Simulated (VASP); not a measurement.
LaS, 2 atoms in the cell. The structure is cubic, space group Fm-3m (No. 225). Conventional cell: a = 5.814 Å, b = 5.814 Å, c = 5.814 Å, α = 90.00°, β = 90.00°, γ = 90.00°. La (site symmetry m-3m) is surrounded by 6 S at 2.91 Å. Around S (site symmetry m-3m) lie 6 La at 2.91 Å. 

* Program: VASP 6.6.1
* Task: relaxation of cell and atoms
* Functional: PBE
* Dispersion: D3(BJ)
* Potentials or basis: VASP PAW PBE potentials, release 64 (La, S)
* Cutoff: 600 eV
* k mesh: 12 × 12 × 12
* Occupations: methfessel-paxton, width 0.1 eV
* Spin: no spin polarisation
* Further INCAR settings: ALGO = Normal; EDIFF = 1e-07; IBRION = 2; EDIFFG = -0.005; NSW = 90; ISIF = 3

Potentials or basis: VASP PAW PBE potentials, release 64 (La, S).

Command:

```sh
$ cat potpaw_PBE.64/La/POTCAR potpaw_PBE.64/S/POTCAR > POTCAR
$ mpirun -np 1 vasp_std > vasp.out
```

Hardware: 1 thread of Intel(R) Xeon(R) Platinum 8488C (Sapphire Rapids), with other jobs on the host.

How long does it take, and how much memory?

Wall time 62 s on 1 thread of Intel(R) Xeon(R) Platinum 8488C (Sapphire Rapids), on a shared host, peak memory 0.26 GiB. Counts: scf iterations 13, k points 72, ion steps 1.
